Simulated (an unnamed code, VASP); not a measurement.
# MnAu4 in two plane-wave programs, part 2 of 2

Aim: how closely do two programs agree when they are given the same cell, functional and k mesh? The cell is taken from a series of VASP runs on this material, whose earlier steps may have relaxed, scaled or displaced it; both programs get it as it stands.

VASP 6.6.1 and the unnamed code.

So far: The starting structure; VASP: relaxation of cell and atoms, PBEsol.

### 3. The unnamed code: relaxation of cell and atoms, PBEsol

Level of this step: the unnamed code beside VASP: Kohn-Sham DFT, plane waves, PBEsol (unnamed code).

The unnamed code runs on its default PAW (the set named soft_2) files.

The same cell, functional, mesh and smearing now go to the unnamed code, which takes its cutoff from its data sets.

File input.yaml:

```yaml
crystal:
  lattice:
    - [-3.2196283974, 3.2196284021, 1.9732967508]
    - [3.2196283974, -3.2196284021, 1.9732967508]
    - [3.2196284021, 3.2196283974, -1.9732967508]
  atoms:
    - { symbol: Au, position: [0.601557777, 0.2046795127, 0.8062372897] }
    - { symbol: Au, position: [0.7953204873, 0.601557777, 0.3968782642] }
    - { symbol: Au, position: [0.2046795127, 0.398442223, 0.6031217358] }
    - { symbol: Au, position: [0.398442223, 0.7953204873, 0.1937627103] }
    - { symbol: Mn, position: [0.0, 0.0, 0.0], spin: 4.0 }
hamiltonian:
  xc: pbesol
  pseudopotentials: { kind: paw }
magnetization:
  spin_polarized: true
kpoints:
  mp_grid: { grid: [10, 10, 10] }
scf:
  occupations: { method: methfessel_paxton, width: 0.15 }
relax:
  f_tol: 0.01
  max_steps: 60
  cell: { stress_tol: 0.05 }
output:
  forces: true
  stress: true
```

Launch:

```bash
$ dft run input.yaml --threads 4 --pin off --max-ram 9216MiB --backend cpu --events-out ev --progress --plain --runs-dir out
```

Numbers of over 12 decimals in the logs are rounded to 6 here.

The program printed:

```text
Engine: dft, x86_64-unknown-linux-gnu
Pseudopotentials: kind: paw
Pseudopotential: Au, paw, valence charge 19, recommended cutoff 420 eV (normal), Au.paw
Pseudopotential: Mn, paw, valence charge 15, recommended cutoff 420 eV (normal), Mn.paw
Functional definition: PBEsol
  exchange = pbesol_x
  correlation = pbesol_c
Crystal: 5 atoms, lattice volume = 81.821 Å³
Basis set: ecut = 420 eV, 1615 PW (Γ), exchange–correlation on 72×72×72 points (8 copies of the dense FFT grid, shifted against one another)
Bands: 57, of which v1, the nominal top of the filled ones, is band 46 counted from 1 (45 counted from 0)
Symmetry: 8 space group operations
Space group: I4/m (ITA 87), of the structure as read, at distance tolerance 4.3e-5 Å
Magnetic group: BNS 87.75 (UNI 735), of the structure as read, at distance tolerance 4.3e-5 Å
k-points: 144 of 1000
Non-local potential: Au, projectors of the file, l = 0: 3, l = 1: 2, l = 2: 2, l = 3: 1
Non-local potential: Mn, projectors of the file, l = 0: 3, l = 1: 2, l = 2: 3, l = 3: 1
PAW form: soft (Blöchl's): semilocal exchange-correlation on the pseudo side does not see the compensation charge
PAW frozen core: Au, regenerated for the run's functional, and the local potential with it (the file was generated under x = pbe(κ = 0.804, μ = 0.219515), c = pbe(β = 0.066725))
PAW frozen core: Mn, regenerated for the run's functional, and the local potential with it (the file was generated under x = pbe(κ = 0.804, μ = 0.219515), c = pbe(β = 0.066725))
PAW one-centre angular grid: Au, 590 points (default); XC on 64 Gauss nodes
PAW one-centre angular grid: Mn, 590 points (default); XC on 64 Gauss nodes
Initial density: superposition of atomic densities (chi_scale 0.1, normalization cell, long waves kept (reshape's long-wave potential 0.01 eV rms))
Starting moments: Σ|m| = 4 μB on 1 of 5 sites
Initial wavefunctions: pseudopotential atomic-orbital guess
Functional: x = pbesol(κ = 0.804, μ = 0.123457), c = pbesol(β = 0.046)
SCF iter   1: F=—  HF=-55903.507442 eV  |F-HF|=—  |Δ(HF+E_count)|=         —  Δρ=1.15e-1 (↑9.73e-2 ↓1.15e-1)  dr2=5.78e1  dr2_m=9.03e-2  M=3.599 μB ∫|m|=3.783 μB  β_m=0.30  ethr=3.10e-3  ⟨swp⟩=5.9  Hψ=52091  notcnv=0  defer=174
Mixer restart at iter 1: flushing history
preconditioner: auto → Kerker (q_TF=auto, 2.777 Å⁻¹)  [metal: Δε(μ)=0.006 eV  Ē_g=8.962 eV  σ=0.150 eV  W_gap=0.02  n_scr=36 (ndim 8)  ℏωp=29.3 eV  f_vac=0.000  D(μ)=2.63/eV (n_scr^D=16)]
spin=Collinear: Kerker preconditioning applied to the charge; magnetization (m = ρ↑ − ρ↓) channel mixes plain (no charge-response kernel on spin).
SCF iter   2: F=—  HF=-55900.317921 eV  |F-HF|=—  |Δ(HF+E_count)|=    3.19e0  Δρ=5.41e-2 (↑4.43e-2 ↓5.41e-2)  dr2=1.66e1  dr2_m=2.31e-2  M=3.731 μB ∫|m|=3.985 μB  β_m=0.42  ethr=3.10e-3  ⟨swp⟩=3.0  Hψ=35311  notcnv=0  defer=987
SCF iter   3: F=—  HF=-55897.780014 eV  |F-HF|=—  |Δ(HF+E_count)|=    2.54e0  Δρ=1.64e-2 (↑1.64e-2 ↓1.64e-2)  dr2=2.44e0  dr2_m=2.13e-3  M=3.779 μB ∫|m|=4.087 μB  β_m=0.52  ethr=3.10e-3  ⟨swp⟩=3.0  Hψ=29082  notcnv=0  defer=1014
SCF iter   4: F=—  HF=-55897.173525 eV  |F-HF|=—  |Δ(HF+E_count)|=   6.06e-1  Δρ=1.28e-2 (↑9.75e-3 ↓1.28e-2)  dr2=2.86e-1  dr2_m=7.65e-3  M=3.870 μB ∫|m|=4.200 μB  β_m=0.71  ethr=2.68e-3  ⟨swp⟩=2.1  Hψ=21256  notcnv=0  defer=1225
SCF iter   5: F=—  HF=-55897.399183 eV  |F-HF|=—  |Δ(HF+E_count)|=         —  Δρ=1.36e-2 (↑3.32e-3 ↓1.36e-2)  dr2=1.23e-1  dr2_m=4.76e-2  M=4.039 μB ∫|m|=4.373 μB  β_m=0.71  ethr=3.14e-4  ⟨swp⟩=2.0  Hψ=28551  notcnv=0  defer=1268
Mixer restart at iter 5: flushing history
SCF iter   6: F=—  HF=-55897.434934 eV  |F-HF|=—  |Δ(HF+E_count)|=   3.58e-2  Δρ=6.24e-3 (↑6.24e-3 ↓4.96e-3)  dr2=6.71e-3  dr2_m=2.12e-2  M=4.067 μB ∫|m|=4.403 μB  β_m=0.86  ethr=1.35e-4  ⟨swp⟩=2.0  Hψ=27858  notcnv=0  defer=1268
SCF iter   7: F=—  HF=-55897.429784 eV  |F-HF|=—  |Δ(HF+E_count)|=   5.15e-3  Δρ=2.52e-3 (↑2.52e-3 ↓2.10e-3)  dr2=2.02e-2  dr2_m=7.74e-5  M=4.067 μB ∫|m|=4.402 μB  β_m=0.78  ethr=7.37e-6  ⟨swp⟩=2.0  Hψ=31825  notcnv=0  defer=1275
SCF iter   8: F=—  HF=-55897.424945 eV  |F-HF|=—  |Δ(HF+E_count)|=   4.84e-3  Δρ=7.80e-4 (↑7.77e-4 ↓7.80e-4)  dr2=9.19e-4  dr2_m=1.02e-5  M=4.070 μB ∫|m|=4.407 μB  β_m=0.89  ethr=7.37e-6  ⟨swp⟩=2.0  Hψ=29745  notcnv=0  defer=1271
SCF iter   9: F=—  HF=-55897.425706 eV  |F-HF|=—  |Δ(HF+E_count)|=   7.61e-4  Δρ=2.93e-4 (↑2.78e-4 ↓2.93e-4)  dr2=2.07e-4  dr2_m=7.65e-7  M=4.066 μB ∫|m|=4.403 μB  β_m=0.94  ethr=1.01e-6  ⟨swp⟩=2.0  Hψ=24939  notcnv=0  defer=1272
SCF iter  10: F=—  HF=-55897.417157 eV  |F-HF|=—  |Δ(HF+E_count)|=         —  Δρ=1.20e-4 (↑6.51e-5 ↓1.20e-4)  dr2=7.76e-6  dr2_m=4.23e-6  M=4.064 μB ∫|m|=4.404 μB  β_m=0.94  ethr=2.28e-7  ⟨swp⟩=2.1  Hψ=25595  notcnv=0  defer=1272
Mixer restart at iter 10: flushing history
iteration 10: the input's own smearing fills from here on; a Gaussian of 0.15 eV has filled iterations ahead of it
SCF iter  11: F=—  HF=-55897.417158 eV  |F-HF|=—  |Δ(HF+E_count)|=   6.21e-7  S|Δr|=    0.00e0  Δρ=3.71e-5 (↑3.71e-5 ↓1.97e-5)  dr2=1.60e-6  dr2_m=2.46e-7  M=4.064 μB ∫|m|=4.404 μB  β_m=0.97  ethr=8.52e-9  ⟨swp⟩=2.1  Hψ=25186  notcnv=0  defer=1272
SCF iter  12: F=—  HF=-55897.417158 eV  |F-HF|=—  |Δ(HF+E_count)|=   4.37e-7  S|Δr|=    0.00e0  Δρ=3.49e-5 (↑3.38e-5 ↓3.49e-5)  dr2=3.89e-6  dr2_m=1.61e-8  M=4.064 μB ∫|m|=4.404 μB  β_m=0.76  ethr=1.76e-9  ⟨swp⟩=2.0  Hψ=27119  notcnv=0  defer=1272
SCF iter  13: F=—  HF=-55897.417157 eV  |F-HF|=—  |Δ(HF+E_count)|=   5.71e-7  S|Δr|=    0.00e0  Δρ=1.24e-5 (↑1.24e-5 ↓7.72e-6)  dr2=2.88e-7  dr2_m=5.98e-9  M=4.064 μB ∫|m|=4.404 μB  β_m=0.75  ethr=1.76e-9  ⟨swp⟩=2.0  Hψ=25969  notcnv=0  defer=1272
SCF iter  14: F=-55897.417157 eV  HF=-55897.417157 eV  |F-HF|=2.47e-8  |Δ(HF+E_count)|=   2.99e-8  S|Δr|=    0.00e0  Δρ=3.07e-6 (↑3.07e-6 ↓2.94e-6)  dr2=3.40e-8  dr2_m=8.25e-11  M=4.064 μB ∫|m|=4.404 μB  ethr=1.10e-10  ⟨swp⟩=3.3  Hψ=43891  notcnv=0
SCF 1 converged in 14 iterations: F = -55897.417157 eV  dr2 = 3.40e-8
  greatest PAW one-centre occupation: 1.002 electrons in one spin orbital (limit 2), on the Mn atom at site 4 (counted from 0), in its partial waves of l = 1
relax step   1: F+E_penalty+E_count = -55897.41715737 eV  Δ(F+E_penalty+E_count) = +0.000e0 eV  max|allowed force component| = 6.023e-3 eV/Å  Δτ_max = 0.0000 Å  P = +0.171 GPa  Ω = 81.821 Å³  (14 SCF iters, dr2 threshold 1.00e-7 eV, accepted)
[...]
relax step   2: F+E_penalty+E_count = -55897.41699130 eV  Δ(F+E_penalty+E_count) = +1.661e-4 eV  max|allowed force component| = 9.118e-3 eV/Å  Δτ_max = 0.0013 Å  P = -0.285 GPa  Ω = 82.054 Å³  energy of the carried Pulay correction = -7.445e-5 eV  (7 SCF iters, dr2 threshold 7.63e-8 eV, rejected (line search))
[...]
relax step   3: F+E_penalty+E_count = -55897.41718307 eV  Δ(F+E_penalty+E_count) = -2.571e-5 eV  max|allowed force component| = 7.060e-4 eV/Å  Δτ_max = 0.0005 Å  P = -0.002 GPa  Ω = 81.909 Å³  energy of the carried Pulay correction = -2.808e-5 eV  (9 SCF iters, accepted)
[...]
relax step   4: F+E_penalty+E_count = -55897.41721162 eV  Δ(F+E_penalty+E_count) = -2.855e-5 eV  max|allowed force component| = 7.064e-4 eV/Å  Δτ_max = 0.0000 Å  P = -0.002 GPa  Ω = 81.909 Å³  stress off target by 1.07e-2 GPa  SCF on the basis re-selected at this cell (its energy is not comparable with the rows above)  (4 SCF iters)
basis re-selected at this cell: Δ(F+E_penalty+E_count) = -2.855e-5 eV, ΔP = -0.000 GPa vs the last step (what re-selecting the basis moved, of the pressure what is left beyond the Pulay correction that the steps carried, after the strain that the cell walked since its last selection, with what the two solves' SCF thresholds leave and, on support functions, any second-order correction that the steps lacked; it is no m [...]
SCF converged after 4 iterations
Stability not checked: this state was not tested for a lower state beside it, because cold or Methfessel-Paxton smearing, or corrected tetrahedra, fill the levels in a way that the test cannot read (fill_not_monotonic; see scf.lower_state_search)
Magnetization: 4.0657 μB (47.5329 up, 43.4671 down)
Absolute magnetization: 4.4114 μB (∫|ρ↑−ρ↓|, with the PAW one-centre terms)
Spin contamination: 0.2696 ħ² per cell (⟨S²⟩ above its minimum at these occupations)
Per-site moments (μB) at R_I (Å): [(0.030244, 1.158932), (0.030244, 1.158932), (0.030244, 1.158932), (0.030244, 1.158932), (3.915942, 1.162403)]
Free energy (F): -55897.417212 eV
Harris-Foulkes:  -55897.417212 eV  (|F-HF|=7.28e-12)
Internal energy: -55897.417489 eV  (E = F + TS)
E sigma→0 (E₀):  -55897.417281 eV
Entropy (-TS):   0.000278 eV (0.056 meV/atom)
Fermi energy:    19.894590 eV
--- Per-component energies (eV) ---
  E_band       = -1071.028080
  E_kinetic    = 2719.801712
  E_local      = -8666.368901  (includes V_loc(G=0)·N_el)
  E_nonlocal   = 557.520668
  E_hartree    = 3659.161286
  E_xc         = -1019.145404
  E_vxc        = -1243.452093  (∫ρ·V_xc dr)
  E_paw        = -39536.250807  (= ΣΔE_a)
  E_vpaw       = -1756.857466  (= ΣTr[D̂ρ^β])
  E_aug_tail   = 0.005716  (compensation charges beyond the density's cutoff)
  E_ewald      = -13613.549325
  E_core_change = 1.407567  (= ΣΔE_core)
  E_smearing   = 0.000278  (= −TS)
  E_closure    = -0.000000  (closes the sum)
  Σ components = -55897.417212   (vs F -55897.417212, Δ=0.00e0)
--- Forces (eV/Å), atoms counted from 1 ---
  atom   1  Au     0.00022558    -0.00070638    -0.00000000
  atom   2  Au    -0.00070638    -0.00022558     0.00000000
  atom   3  Au     0.00070638     0.00022558    -0.00000000
  atom   4  Au    -0.00022558     0.00070638     0.00000000
  atom   5  Mn     0.00000000     0.00000000    -0.00000000
  max |Σ_I F_I| component: 1.39e-17 eV/Å
--- Stress (GPa, compression-positive) ---
        0.001605      -0.000000      -0.000000
        0.000000       0.001605       0.000000
       -0.000000       0.000000      -0.010652
  P = ⅓ Tr σ = -0.0025 GPa (-0.025 kbar)
--- Relaxed structure (3 steps of the walk, 2 accepted, 1 SCFs on fresh bases) ---
  F+E_penalty+E_count = -55897.41721162 eV   max|allowed force component| = 7.064e-4 eV/Å   (the final SCF, on the basis selected at the relaxed cell)
  cell:  # Å, volume = 81.9087 Å³
    - [-3.221026, 3.221026, 1.973702]
    - [3.221026, -3.221026, 1.973702]
    - [3.221026, 3.221026, -1.973702]
  atoms:
    - { symbol: Au, position: [0.601549, 0.204762, 0.806311] }
    - { symbol: Au, position: [0.795238, 0.601549, 0.396787] }
    - { symbol: Au, position: [0.204762, 0.398451, 0.603213] }
    - { symbol: Au, position: [0.398451, 0.795238, 0.193689] }
    - { symbol: Mn, position: [0, 0, 0] }
```

The job ended after 61 s (4 threads of AMD EPYC 7R43, shared host; peak memory 1.2 GiB).

### 4. Differences

Known differences besides the potentials themselves: both relaxations stop at a tolerance, which leaves soft axes loose, and VASP keeps its plane-wave basis; the data sets hold 91 valence electrons in the unnamed code (default PAW (the set named soft_2) files) and 57 in VASP; the cutoff is 420 eV in the unnamed code and 450 eV in VASP; the unnamed code makes its cores anew for this functional, VASP keeps those of its PBE data sets; VASP leaves aspherical gradient terms in its spheres out (LASPH is not set), the unnamed code keeps them; the unnamed code adds a Pulay correction to the stress that steers its cell, VASP none; site moments are counted in spheres of each program's own size. Total energies have different zeros and are not compared.

Both answers:

```tsv
quantity	unnamed code	VASP	difference
volume (Å³)	81.91	81.80	+0.13 %
edge a after relaxation, in the typed setting (Å)	4.964	4.962	+0.05 %
total moment (μB)	4.07	4.07	0.00
moment on Mn5 (μB)	3.92	3.88	+0.04
```

The walks stopped with 0.00 GPa left in the unnamed code and -0.02 GPa in VASP; each walk ends within a tolerance, so the volume difference is uncertain by about these residues over the bulk modulus, most in soft cells.

### 5. Outcome

| Item | Value |
| --- | --- |
| difference in volume (relaxation of cell and atoms, PBEsol) | 0.13 % |

The difference in volume is 0.13 % (relaxation of cell and atoms, PBEsol), within the 1.2 % picked in this series as the mark of a large difference, as far as the stopping tolerances let one tell. How closely two codes agree says nothing of how well the functional describes the real material.

[Lines on the potential files, build, host, timing and source positions are cut from VASP's logs without a mark.]

[Logs are printed without paths, hosts, clocks, repeated set-up lines and the standing remarks that a program may print on its own settings, such as how far it seeks lower states.]

[Hosts, paths, dates, database ids (printed as entryN), source tags and the programs' standing remarks are cut or masked in the printed files.]
